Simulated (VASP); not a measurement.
# LaNi2 (Fd-3m) in VASP: single point with PBEsol

Aim: the single point of LaNi2 with PBEsol.

All numbers are computed with VASP 6.6.1; they aren't measurements. Logs are shortened: lines on timing, memory, paths and dates and some standing lists are left out, and cuts for length are marked.

**1. The cell of the first run**

It takes space group Fd-3m (No. 227, cubic). Conventional cell: a = 7.255 Å, b = 7.255 Å, c = 7.255 Å, α = 90.00°, β = 90.00°, γ = 90.00°. Ni (site symmetry -3m) has 6 Ni at 2.57 Å and 6 La at 3.01 Å within 3.4 Å. Within 4.0 Å of La (site symmetry -43m) lie 12 Ni at 3.01 Å and 4 La at 3.14 Å.

**2. Single point, PBEsol**

INCAR

```
  PREC = Accurate
  ENCUT = 600
  EDIFF = 1E-6
  ISMEAR = -1
  SIGMA = 0.0692
  LREAL = False
  LASPH = True
  NELM = 200
  ALGO = Normal
  ISIF = 2
  LWAVE = False
  LCHARG = False
  GGA = PS
  NBANDS = 40
  GGA_COMPAT = False
  LMAXMIX = 6
```

KPOINTS

```
regular mesh
0
Gamma
  4 4 4
```

POSCAR

```
LaNi2
1.0
    0.0000000000      3.6275420000      3.6275420000
    3.6275420000      0.0000000000      3.6275420000
    3.6275420000      3.6275420000      0.0000000000
Ni La
4 2
Direct
    0.6250000000      0.6250000000      0.6250000000
    0.1250000000      0.6250000000      0.6250000000
    0.6250000000      0.6250000000      0.1250000000
    0.6250000000      0.1250000000      0.6250000000
    0.0000000000      0.0000000000      0.0000000000
    0.2500000000      0.2500000000      0.2500000000
```

Potentials or basis: VASP PAW PBE potentials, release 64 (Ni, La).

Launch:

```
$ cat potpaw_PBE.64/Ni/POTCAR potpaw_PBE.64/La/POTCAR > POTCAR
$ mpirun -np 1 vasp_std > vasp.out
```

OUTCAR:

```text
PREC = Accurate
   ENCUT = 600
   EDIFF = 1E-6
   ISMEAR = -1
   LREAL = False
   LASPH = True
   NELM = 200
   ISIF = 2
   GGA = PS

 ion  position               nearest neighbor table
   1  0.625  0.625  0.625-   2 2.57   3 2.57   4 2.57   3 2.57   4 2.57   2 2.57   6 3.01   5 3.01
                             6 3.01   5 3.01   6 3.01   5 3.01
   2  0.125  0.625  0.625-   1 2.57   3 2.57   4 2.57   1 2.57   3 2.57   4 2.57   5 3.01   6 3.01
                             5 3.01   6 3.01   6 3.01   5 3.01
   3  0.625  0.625  0.125-   1 2.57   1 2.57   2 2.57   4 2.57   4 2.57   2 2.57   6 3.01   5 3.01
                             6 3.01   5 3.01   6 3.01   5 3.01
   4  0.625  0.125  0.625-   1 2.57   3 2.57   1 2.57   2 2.57   3 2.57   2 2.57   6 3.01   5 3.01
                             6 3.01   5 3.01   6 3.01   5 3.01
   5  0.000  0.000  0.000-   3 3.01   4 3.01   2 3.01   3 3.01   2 3.01   4 3.01   1 3.01   1 3.01
                             1 3.01   2 3.01   3 3.01   4 3.01   6 3.14   6 3.14   6 3.14   6 3.14
   6  0.250  0.250  0.250-   2 3.01   4 3.01   2 3.01   3 3.01   3 3.01   4 3.01   1 3.01   4 3.01
                             1 3.01   1 3.01   2 3.01   3 3.01   5 3.14   5 3.14   5 3.14   5 3.14

  LATTYP: Found a face centered cubic cell.
 ALAT       =     7.2550840000

  Lattice vectors:

 A1 = (   0.0000000000,   3.6275420000,   3.6275420000)
 A2 = (   3.6275420000,   0.0000000000,   3.6275420000)
 A3 = (   3.6275420000,   3.6275420000,   0.0000000000)

Analysis of symmetry for initial positions (statically):
=====================================================================
 Subroutine PRICEL returns:
 Original cell was already a primitive cell.

 Routine SETGRP: Setting up the symmetry group for a
 face centered cubic supercell.

 Subroutine GETGRP returns: Found 48 space group operations
 (whereof 24 operations were pure point group operations)
 out of a pool of 48 trial point group operations.

The static configuration has the point symmetry T_d .
 The point group associated with its full space group is O_h .

Analysis of symmetry for dynamics (positions and initial velocities):
=====================================================================
 Subroutine PRICEL returns:
 Original cell was already a primitive cell.

 Routine SETGRP: Setting up the symmetry group for a
 face centered cubic supercell.

 Subroutine GETGRP returns: Found 48 space group operations
 (whereof 24 operations were pure point group operations)
[... 94 lines left out ...]
   EDIFF  = 0.1E-05   stopping-criterion for ELM
   LREAL  =      F    real-space projection
   EDIFFG = 0.1E-04   stopping-criterion for IOM
   NSW    =      0    number of steps for IOM
   IBRION =     -1    ionic relax: 0-MD 1-quasi-New 2-CG
   NFREE  =      0    steps in history (QN), initial steepest desc. (CG)
   ISIF   =      2    stress and relaxation
   ISYM   =      2    0-nonsym 1-usesym 2-fastsym
   POTIM  = 0.5000    time-step for ionic-motion
   TEBEG  =    0.0;   TEEND  =   0.0 temperature during run
   PSTRESS=    0.0 pullay stress
   NELECT =      62.0000    total number of electrons
   NUPDOWN=      -1.0000    fix difference up-down
   EMIN   =  10.00;   EMAX   =-10.00  energy-range for DOS
   EFERMI =   0.00;   METHOD = LEGACY
   ISMEAR =    -1;   SIGMA  =   0.07  broadening in eV -4-tet -1-fermi 0-gaus
   EFERMI_NEDOS =   21; number of points for ismear=-14 and -15
   IALGO  =     38    algorithm
   IMIX   =      4    mixing-type and parameters
     AMIX     =   0.40;   BMIX     =  1.00
     AMIX_MAG =   1.60;   BMIX_MAG =  1.00
  volume/ion in A,a.u.               =      15.91       107.38
  Fermi-wavevector in a.u.,A,eV,Ry     =   1.417695  2.679056 27.345811  2.009860
  Thomas-Fermi vector in A             =   2.538899
   LORBIT       =      0    0 simple, 1 ext, 2 COOP (PROOUT), +10 PAW based schemes
   GGA     = PS    functional components
   LHFCALC =     F    Hartree Fock is set to
   AEXX    =    0.0000 exact exchange contribution
   IVDW    =     0    specifies the selected vdW correction
   LEPSILON=     F    determine dielectric tensor
   LRPA    =     F    only Hartree local field effects (RPA)
 non-spin polarized calculation
  energy-cutoff  :      600.00
  volume of cell :       95.47
 maximum number of plane-waves:      3218
 NGX is ok and might be reduce to    42
   NGX = 21   NGY = 21   NGZ = 21

 number of electron      62.0000015 magnetization

 Free energy of the ion-electron system (eV)
  ---------------------------------------------------
  ext. energy  EPLUGINS =         0.00000000
  ---------------------------------------------------
  free energy    TOTEN  =       -37.27334151 eV

  energy without entropy =      -37.22082384  energy(sigma->0) =      -37.24708267

 E-fermi :  10.5679     XC(G=0): -12.2666

 val. band max:       10.4799502034   @ k =   0.2500   0.0000   0.0000
 cond. band min:      10.6260909978   @ k =   0.5000   0.0000   0.0000
 fundamental gap:      0.1461407944
 Fermi energy:        10.5678876532

 k-point     1 :       0.0000    0.0000    0.0000
  band No.  band energies     occupation
      1     -21.9376      2.00000
      2     -21.0767      2.00000
      3      -6.2261      2.00000
      4      -6.2261      2.00000
      5      -6.2261      2.00000
      6      -4.8878      2.00000
[... 333 lines left out ...]
     39      12.9368      0.00000
     40      12.9368      0.00000

------------------------ aborting loop because EDIFF is reached ----------------------------------------

  FORCE on cell =-STRESS in cart. coord.  units (eV):
  Direction    XX          YY          ZZ          XY          YZ          ZX
  --------------------------------------------------------------------------------------
  -------------------------------------------------------------------------------------
  Total       -0.9405140     -0.9405140     -0.9405140      0.0000000     -0.0000000      0.0000000
  in kB      -15.7836886    -15.7836886    -15.7836886      0.0000000     -0.0000000      0.0000000
  external PRESSURE =     -15.7836886 kB  Pullay stress =       0.0000000 kB

 VOLUME and BASIS-vectors are now :
 -----------------------------------------------------------------------------
  energy-cutoff  :      600.00
  volume of cell :       95.47
      direct lattice vectors                 reciprocal lattice vectors
     0.000000000  3.627542000  3.627542000    -0.137834379  0.137834379  0.137834379
     3.627542000  0.000000000  3.627542000     0.137834379 -0.137834379  0.137834379
     3.627542000  3.627542000  0.000000000     0.137834379  0.137834379 -0.137834379

 POSITION                                       TOTAL-FORCE (eV/Angst)
 -----------------------------------------------------------------------------------
      4.53443      4.53443      4.53443         0.000000      0.000000      0.000000
      4.53443      2.72066      2.72066         0.000000      0.000000      0.000000
      2.72066      2.72066      4.53443         0.000000      0.000000      0.000000
      2.72066      4.53443      2.72066         0.000000      0.000000      0.000000
      0.00000      0.00000      0.00000         0.000000      0.000000      0.000000
      1.81377      1.81377      1.81377        -0.000000     -0.000000     -0.000000
 -----------------------------------------------------------------------------------
    total drift:                                0.000000      0.000000      0.000000

  FREE ENERGIE OF THE ION-ELECTRON SYSTEM (eV)
  ---------------------------------------------------
  free  energy   TOTEN  =       -37.2733415095 eV

  energy  without entropy=      -37.2208238365  energy(sigma->0) =      -37.24708267
```

It took 3.8 min on 1 thread of Intel Xeon 8481C, shared host; peak memory 0.28 GiB.

What came out:

```yaml
Free_energy: -37.2733 eV
Pressure: -1.6 GPa
Band_gap_on_the_k_mesh: zero (bands 31 and 32 overlap by 0.60 eV)
```

Levels at points of the mesh, in eV from the Fermi level:
```csv
k point,band 29,band 30,band 31,band 32,band 33,band 34
"(0.00, 0.00, 0.00)",-0.27,-0.27,-0.27,0.25,0.62,0.62
"(0.50, 0.00, 0.00)",-0.98,-0.27,0.06,0.06,0.58,0.80
"(0.50, 0.50, 0.00)",-1.07,-1.07,0.51,0.51,0.81,0.81
```

Caveat: the k points lie up to 0.38 Å⁻¹ apart, too coarse for converged energies and pressures of a metal; the PAW data sets were made with another functional, which shifts forces and pressure a little; spin-orbit coupling is left out, which moves the levels of the heavy elements.

The gap in the log of VASP goes by the Fermi energy; the results here count the filled bands.